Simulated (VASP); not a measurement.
# HgTe (P1) in VASP: single point with r2SCAN

Aim: the single point of HgTe with r2SCAN.

All numbers are computed with VASP 6.6.1; they aren't measurements. Logs are shortened: lines on timing, memory, paths and dates and some standing lists are left out, and cuts for length are marked.

## 1. The cell of the first run

The typed cell holds 6 atoms: a = 4.655 Å, b = 4.655 Å, c = 10.423 Å, α = 90.00°, β = 90.00°, γ = 120.00°.

## 2. Single point, r2SCAN (atom 4 (Te) moved -0.100 Å along Cartesian [1 0 0])

POSCAR

```
HgTe
1.0
    4.6554375016      0.0000000000      0.0000000000
   -2.3277187508      4.0317271421      0.0000000000
    0.0000000000      0.0000000000     10.4231886400
Hg Te
3 3
Direct
    0.3161415300      0.3161415300      0.0000000000
    0.0000000000      0.6838584700      0.6666666667
    0.6838584700      0.0000000000      0.3333333333
    0.4640906917      0.4855709500      0.5000000000
    0.0000000000      0.5144290500      0.1666666667
    0.5144290500      0.0000000000      0.8333333333
```

INCAR.step1

```
SYSTEM = HgTe
PREC = Accurate ; ENCUT = 520
ISMEAR = 0 ; SIGMA = 0.05
LREAL = .FALSE. ; LASPH = .TRUE.
NELM = 80 ; NBANDS = 36
GGA = PE ; ALGO = Normal
EDIFF = 1E-4 ; LWAVE = .TRUE.
LCHARG = .FALSE.
```

INCAR.step2

```
SYSTEM = HgTe
PREC = Accurate ; ENCUT = 520
EDIFF = 1E-6 ; ISMEAR = 0
SIGMA = 0.05 ; LREAL = .FALSE.
LASPH = .TRUE. ; NELM = 80
ALGO = Normal ; ISIF = 2
LWAVE = .FALSE. ; LCHARG = .TRUE.
METAGGA = R2SCAN ; LMIXTAU = .TRUE.
LELF = .TRUE. ; LVHAR = .TRUE.
NBANDS = 36 ; ISTART = 1
```

KPOINTS

```
Automatic mesh
0
G
  6 6 4
  0 0 0
```

Potentials or basis: VASP PAW PBE potentials, release 64 (Hg, Te).

Launch:

```
$ cat potpaw_PBE.64/Hg/POTCAR potpaw_PBE.64/Te/POTCAR > POTCAR
$ cp INCAR.step1 INCAR
$ mpirun -np 1 vasp_std > vasp.out
$ cp INCAR.step2 INCAR
$ mpirun -np 1 vasp_std > vasp.out
```

OUTCAR:

```text
SYSTEM = HgTe
   PREC = Accurate
   ENCUT = 520
   EDIFF = 1E-6
   ISMEAR = 0
   LREAL = .FALSE.
   LASPH = .TRUE.
   NELM = 80
   ISIF = 2
   METAGGA = R2SCAN
   ISTART = 1

 ion  position               nearest neighbor table
   1  0.316  0.316  0.000-   6 2.72   5 2.72   6 3.33   5 3.33   5 3.69   6 3.69
   2  0.000  0.684  0.667-   6 2.72   4 2.79   4 3.25   6 3.33   4 3.68   6 3.69
   3  0.684  0.000  0.333-   4 2.71   5 2.72   5 3.33   4 3.39   4 3.62   5 3.69
   4  0.464  0.486  0.500-   3 2.71   2 2.79   2 3.25   3 3.39   3 3.62   2 3.68
   5  0.000  0.514  0.167-   3 2.72   1 2.72   3 3.33   1 3.33   3 3.69   1 3.69
   6  0.514  0.000  0.833-   2 2.72   1 2.72   2 3.33   1 3.33   2 3.69   1 3.69

  LATTYP: Found a hexagonal cell.
 ALAT       =     4.6554375016
 C/A-ratio  =     2.2389278422

  Lattice vectors:

 A1 = (   4.6554375016,   0.0000000000,   0.0000000000)
 A2 = (  -2.3277187508,   4.0317271421,   0.0000000000)
 A3 = (   0.0000000000,   0.0000000000,  10.4231886400)

Analysis of symmetry for initial positions (statically):
=====================================================================
 Subroutine PRICEL returns:
 Original cell was already a primitive cell.

 Routine SETGRP: Setting up the symmetry group for a
 hexagonal supercell.

 Subroutine GETGRP returns: Found  1 space group operations
 (whereof  1 operations were pure point group operations)
 out of a pool of 24 trial point group operations.

The static configuration has the point symmetry C_1 .

Analysis of symmetry for dynamics (positions and initial velocities):
=====================================================================
 Subroutine PRICEL returns:
 Original cell was already a primitive cell.

 Routine SETGRP: Setting up the symmetry group for a
 hexagonal supercell.

 Subroutine GETGRP returns: Found  1 space group operations
 (whereof  1 operations were pure point group operations)
 out of a pool of 24 trial point group operations.

The dynamic configuration has the point symmetry C_1 .

 Subroutine INISYM returns: Found  1 space group operations
 (whereof  1 operations are pure point group operations),
 and found     1 'primitive' translations

----------------------------------------------------------------------------------------

                                     Primitive cell

  volume of cell :     195.6376

  direct lattice vectors                    reciprocal lattice vectors
     4.655437502  0.000000000  0.000000000     0.214802583  0.124016329  0.000000000
    -2.327718751  4.031727142  0.000000000     0.000000000  0.248032658  0.000000000
     0.000000000  0.000000000 10.423188640     0.000000000  0.000000000  0.095939931

  length of vectors
     4.655437502  4.655437502 10.423188640     0.248032658  0.248032658  0.095939931

  position of ions in fractional coordinates (direct lattice)
     0.316141530  0.316141530  0.000000000
     0.000000000  0.683858470  0.666666667
     0.683858470  0.000000000  0.333333333
     0.464090692  0.485570950  0.500000000
     0.000000000  0.514429050  0.166666667
     0.514429050  0.000000000  0.833333333

  ion indices of the primitive-cell ions
   primitive index   ion index
                 1           1
                 2           2
                 3           3
                 4           4
                 5           5
                 6           6

----------------------------------------------------------------------------------------

 KPOINTS: Automatic mesh

Automatic generation of k-mesh.
 Grid dimensions read from file:
 generate k-points for:    6    6    4

 Generating k-lattice:

  Cartesian coordinates                     Fractional coordinates (reciprocal lattice)
     0.035800430  0.020669388  0.000000000     0.166666667 -0.000000000  0.000000000
     0.000000000  0.041338776  0.000000000     0.000000000  0.166666667  0.000000000
     0.000000000  0.000000000  0.023984983     0.000000000  0.000000000  0.250000000

  Length of vectors
     0.041338776  0.041338776  0.023984983

  Shift w.r.t. Gamma in fractional coordinates (k-lattice)
     0.000000000  0.000000000  0.000000000

 Subroutine IBZKPT returns following result:
 ===========================================

 Found     76 irreducible k-points:

 Following reciprocal coordinates:
            Coordinates               Weight
  0.000000  0.000000  0.000000      1.000000
  0.166667 -0.000000  0.000000      2.000000
  0.000000  0.166667  0.000000      2.000000
 -0.166667  0.166667  0.000000      2.000000
  0.333333 -0.000000  0.000000      2.000000
  0.000000  0.333333  0.000000      2.000000
[... 16 lines left out ...]
  0.000000  0.166667  0.250000      2.000000
 -0.166667  0.166667  0.250000      2.000000
 [... further k-points ...]
   k-points           NKPTS =     76   k-points in BZ     NKDIM =     76   number of bands    NBANDS=     36
   number of dos      NEDOS =    301   number of ions     NIONS =      6
   total plane-waves  NPLWV = 103680
   dimension x,y,z NGX =    36 NGY =   36 NGZ =   80
   dimension x,y,z NGXF=    72 NGYF=   72 NGZF=  160
   ions per type =               3   3
   NGX,Y,Z   is equivalent  to a cutoff of  12.86, 12.86, 12.76 a.u.
   NGXF,Y,Z  is equivalent  to a cutoff of  25.71, 25.71, 25.52 a.u.
 SYSTEM =  HgTe
   PREC   = accura    normal or accurate (medium, high low for compatibility)
   ISTART =      1    job   : 0-new  1-cont  2-samecut
   ICHARG =      0    charge: 1-file 2-atom 10-const
   ISPIN  =      1    spin polarized calculation?
   LNONCOLLINEAR =      F non collinear calculations
   LSORBIT =      F    spin-orbit coupling
   LASPH  =      T    aspherical Exc in radial PAW
   ENCUT  =  520.0 eV  38.22 Ry    6.18 a.u.   8.66  8.66 19.38*2*pi/ulx,y,z
   NELM   =     80;   NELMIN=  2; NELMDL=  0     # of ELM steps
   EDIFF  = 0.1E-05   stopping-criterion for ELM
   LREAL  =      F    real-space projection
   EDIFFG = 0.1E-04   stopping-criterion for IOM
   NSW    =      0    number of steps for IOM
   IBRION =     -1    ionic relax: 0-MD 1-quasi-New 2-CG
   NFREE  =      0    steps in history (QN), initial steepest desc. (CG)
   ISIF   =      2    stress and relaxation
   ISYM   =      2    0-nonsym 1-usesym 2-fastsym
   POTIM  = 0.5000    time-step for ionic-motion
   TEBEG  =    0.0;   TEEND  =   0.0 temperature during run
   PSTRESS=    0.0 pullay stress
   NELECT =      54.0000    total number of electrons
   NUPDOWN=      -1.0000    fix difference up-down
   EMIN   =  10.00;   EMAX   =-10.00  energy-range for DOS
   EFERMI =   0.00;   METHOD = LEGACY
   ISMEAR =     0;   SIGMA  =   0.05  broadening in eV -4-tet -1-fermi 0-gaus
   EFERMI_NEDOS =   21; number of points for ismear=-14 and -15
   IALGO  =     38    algorithm
   IMIX   =      4    mixing-type and parameters
     AMIX     =   0.40;   BMIX     =  1.00
     AMIX_MAG =   1.60;   BMIX_MAG =  1.00
  volume/ion in A,a.u.               =      32.61       220.04
  Fermi-wavevector in a.u.,A,eV,Ry     =   1.065914  2.014285 15.458556  1.136172
  Thomas-Fermi vector in A             =   2.201481
   LORBIT       =      0    0 simple, 1 ext, 2 COOP (PROOUT), +10 PAW based schemes
   METAGGA = R2SCAN    functional components
   LHFCALC =     F    Hartree Fock is set to
   AEXX    =    0.0000 exact exchange contribution
   IVDW    =     0    specifies the selected vdW correction
   LEPSILON=     F    determine dielectric tensor
   LRPA    =     F    only Hartree local field effects (RPA)
 non-spin polarized calculation
 Gauss-broadening in eV      SIGMA  =   0.05
  energy-cutoff  :      520.00
  volume of cell :      195.64
 maximum number of plane-waves:      5293
 NGX is ok and might be reduce to    36
   NGX = 17   NGY = 17   NGZ = 39

 number of electron      53.9999997 magnetization

 Free energy of the ion-electron system (eV)
  ---------------------------------------------------
  ext. energy  EPLUGINS =         0.00000000
  ---------------------------------------------------
  free energy    TOTEN  =      -225.25205070 eV

  energy without entropy =     -225.25205070  energy(sigma->0) =     -225.25205070

 E-fermi :   3.2376     XC(G=0):  -9.6068

 val. band max:        2.9944682383   @ k =   0.0000   0.0000   0.5000
 cond. band min:       3.8251720068   @ k =   0.0000   0.0000   0.0000
 fundamental gap:      0.8307037685
 Fermi energy:         3.2375970056

 k-point     1 :       0.0000    0.0000    0.0000
  band No.  band energies     occupation
      1      -9.2266      2.00000
      2      -8.3604      2.00000
      3      -8.3141      2.00000
      4      -4.5429      2.00000
      5      -4.4726      2.00000
      6      -4.2341      2.00000
[... 28 lines left out ...]
     35       7.9725      0.00000
     36       8.7396      0.00000

 k-point     2 :       0.1667   -0.0000    0.0000
  band No.  band energies     occupation
      1      -9.0937      2.00000
      2      -8.3340      2.00000
      3      -8.2668      2.00000
      4      -4.5688      2.00000
      5      -4.4865      2.00000
      6      -4.2224      2.00000
[... 28 lines left out ...]
     35       8.1484      0.00000
     36       8.7241      0.00000

 k-point     3 :       0.0000    0.1667    0.0000
  band No.  band energies     occupation
      1      -9.0942      2.00000
      2      -8.3088      2.00000
      3      -8.2934      2.00000
      4      -4.5601      2.00000
      5      -4.4853      2.00000
      6      -4.2181      2.00000
[... 28 lines left out ...]
     35       8.2214      0.00000
     36       8.7209      0.00000
[... 742 lines left out ...]
 k-point    23 :       0.0000    0.1667    0.2500
  band No.  band energies     occupation
      1      -9.0352      2.00000
      2      -8.6058      2.00000
      3      -8.0348      2.00000
      4      -4.7268      2.00000
      5      -4.3372      2.00000
      6      -4.2346      2.00000
[... 28 lines left out ...]
     35       8.3393      0.00000
     36       8.8761      0.00000

 k-point    24 :      -0.1667    0.1667    0.2500
  band No.  band energies     occupation
      1      -9.0371      2.00000
      2      -8.6024      2.00000
      3      -8.0368      2.00000
      4      -4.7351      2.00000
      5      -4.3460      2.00000
      6      -4.1951      2.00000
[... 28 lines left out ...]
     35       8.2118      0.00000
     36       8.4762      0.00000

 [... further k-points ...]

------------------------ aborting loop because EDIFF is reached ----------------------------------------

  FORCE on cell =-STRESS in cart. coord.  units (eV):
  Direction    XX          YY          ZZ          XY          YZ          ZX
  --------------------------------------------------------------------------------------
  -------------------------------------------------------------------------------------
  Total       -0.4856940     -0.0190357     -0.3841480     -0.2189614     -0.0137703     -0.2149914
  in kB       -3.9775997     -0.1558934     -3.1459866     -1.7931884     -0.1127718     -1.7606756
  external PRESSURE =      -2.4264932 kB  Pullay stress =       0.0000000 kB

 VOLUME and BASIS-vectors are now :
 -----------------------------------------------------------------------------
  energy-cutoff  :      520.00
  volume of cell :      195.64
      direct lattice vectors                 reciprocal lattice vectors
     4.655437502  0.000000000  0.000000000     0.214802583  0.124016329  0.000000000
    -2.327718751  4.031727142  0.000000000     0.000000000  0.248032658  0.000000000
     0.000000000  0.000000000 10.423188640     0.000000000  0.000000000  0.095939931

 POSITION                                       TOTAL-FORCE (eV/Angst)
 -----------------------------------------------------------------------------------
      0.73589      1.27460      0.00000         0.015140     -0.009573     -0.004837
     -1.59183      2.75713      6.94879        -0.253304     -0.135789     -0.202539
      3.18366      0.00000      3.47440        -0.024726      0.026612     -0.026829
      1.03027      1.95769      5.21159         0.330626      0.089935      0.200005
     -1.19745      2.07404      1.73720        -0.054847     -0.013056      0.002611
      2.39489      0.00000      8.68599        -0.012888      0.041871      0.031590
 -----------------------------------------------------------------------------------
    total drift:                               -0.000120     -0.000034     -0.000007

  FREE ENERGIE OF THE ION-ELECTRON SYSTEM (eV)
  ---------------------------------------------------
  free  energy   TOTEN  =      -225.2520507018 eV

  energy  without entropy=     -225.2520507018  energy(sigma->0) =     -225.25205070
```

It took 12 min on 1 thread of Intel Xeon 6975P-C (Granite Rapids), shared host; peak memory 0.64 GiB.

What came out:

```yaml
Free_energy: -225.2521 eV
Pressure: -0.2 GPa
Largest_force: 0.397 eV/Å
Band_gap_on_the_k_mesh: 0.83 eV (least direct gap 0.99 eV)
```

Forces on the atoms (eV/Å):
```
Hg   0.015 -0.010 -0.005
Hg  -0.253 -0.136 -0.203
Hg  -0.025  0.027 -0.027
Te   0.331  0.090  0.200
Te  -0.055 -0.013  0.003
Te  -0.013  0.042  0.032
```

Caveat: the cell differs from its parent crystal (atom 4 (Te) moved -0.100 Å along Cartesian [1 0 0]); the PAW data sets were made with another functional, which shifts forces and pressure a little; spin-orbit coupling is left out, which moves the levels of the heavy elements. A k mesh can miss the band edges.
